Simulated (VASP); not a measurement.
Consider NaScSe2, space group R-3m.

It takes space group R-3m (No. 166, trigonal). Conventional cell: a = 3.919 Å, b = 3.919 Å, c = 20.708 Å, α = 90.00°, β = 90.00°, γ = 120.00°. Se has 3 Sc at 2.72 Å and 3 Na at 2.98 Å nearest. Nearest to Sc lie 6 Se at 2.72 Å. Na has 6 Se at 2.98 Å nearest. Farther neighbours and most contacts between anions are not listed.

```xyz
4
Lattice="1.9595 1.1313 6.9027 -1.9595 1.1313 6.9027 0.0000 -2.2627 6.9027" Properties=species:S:1:pos:R:3 pbc="T T T"
Se    0.0000    0.0000   15.7468
Se    0.0000    0.0000    4.9612
Sc    0.0000    0.0000   10.3540
Na    0.0000    0.0000    0.0000
```

Level of theory: PBE; plane waves and PAW (Se, Sc_sv, Na_pv), in VASP 6.6.1. Settings: PAW datasets (Se, Sc_sv, Na_pv), PAW release PBE 64, 9×9×9 k-mesh, ENCUT 400 eV, ISMEAR 0, SIGMA 0.01 eV.

Give the electronic dielectric tensor with local fields at this level of theory.

With one main axis (trigonal system), two principal values must be equal and the third, along that axis, is free. The principal values of the electronic dielectric tensor with local fields are 5.27, 8.23 and 8.23.

Electronic dielectric tensor with local fields:

```
8.23 0.00 0.00
0.00 8.23 0.00
0.00 0.00 5.27
```

Run time: 28 min on 4 MPI ranks of Intel Xeon Platinum 8259CL at 2.50GHz (Skylake/Cascade Lake), shared host (VASP, dielectric response, PBE, NaScSe2, 4 atoms, k-mesh 9×9×9, cutoff 400 eV).

[Lines on the potential files, build, host, timing and source positions are cut from VASP's logs without a mark.]

[Logs are printed without paths, hosts, clocks, repeated set-up lines and the standing remarks that a program may print on its own settings, such as how far it seeks lower states.]

[Hosts, paths, dates, database ids (printed as entryN), source tags and the programs' standing remarks are cut or masked in the printed files.]
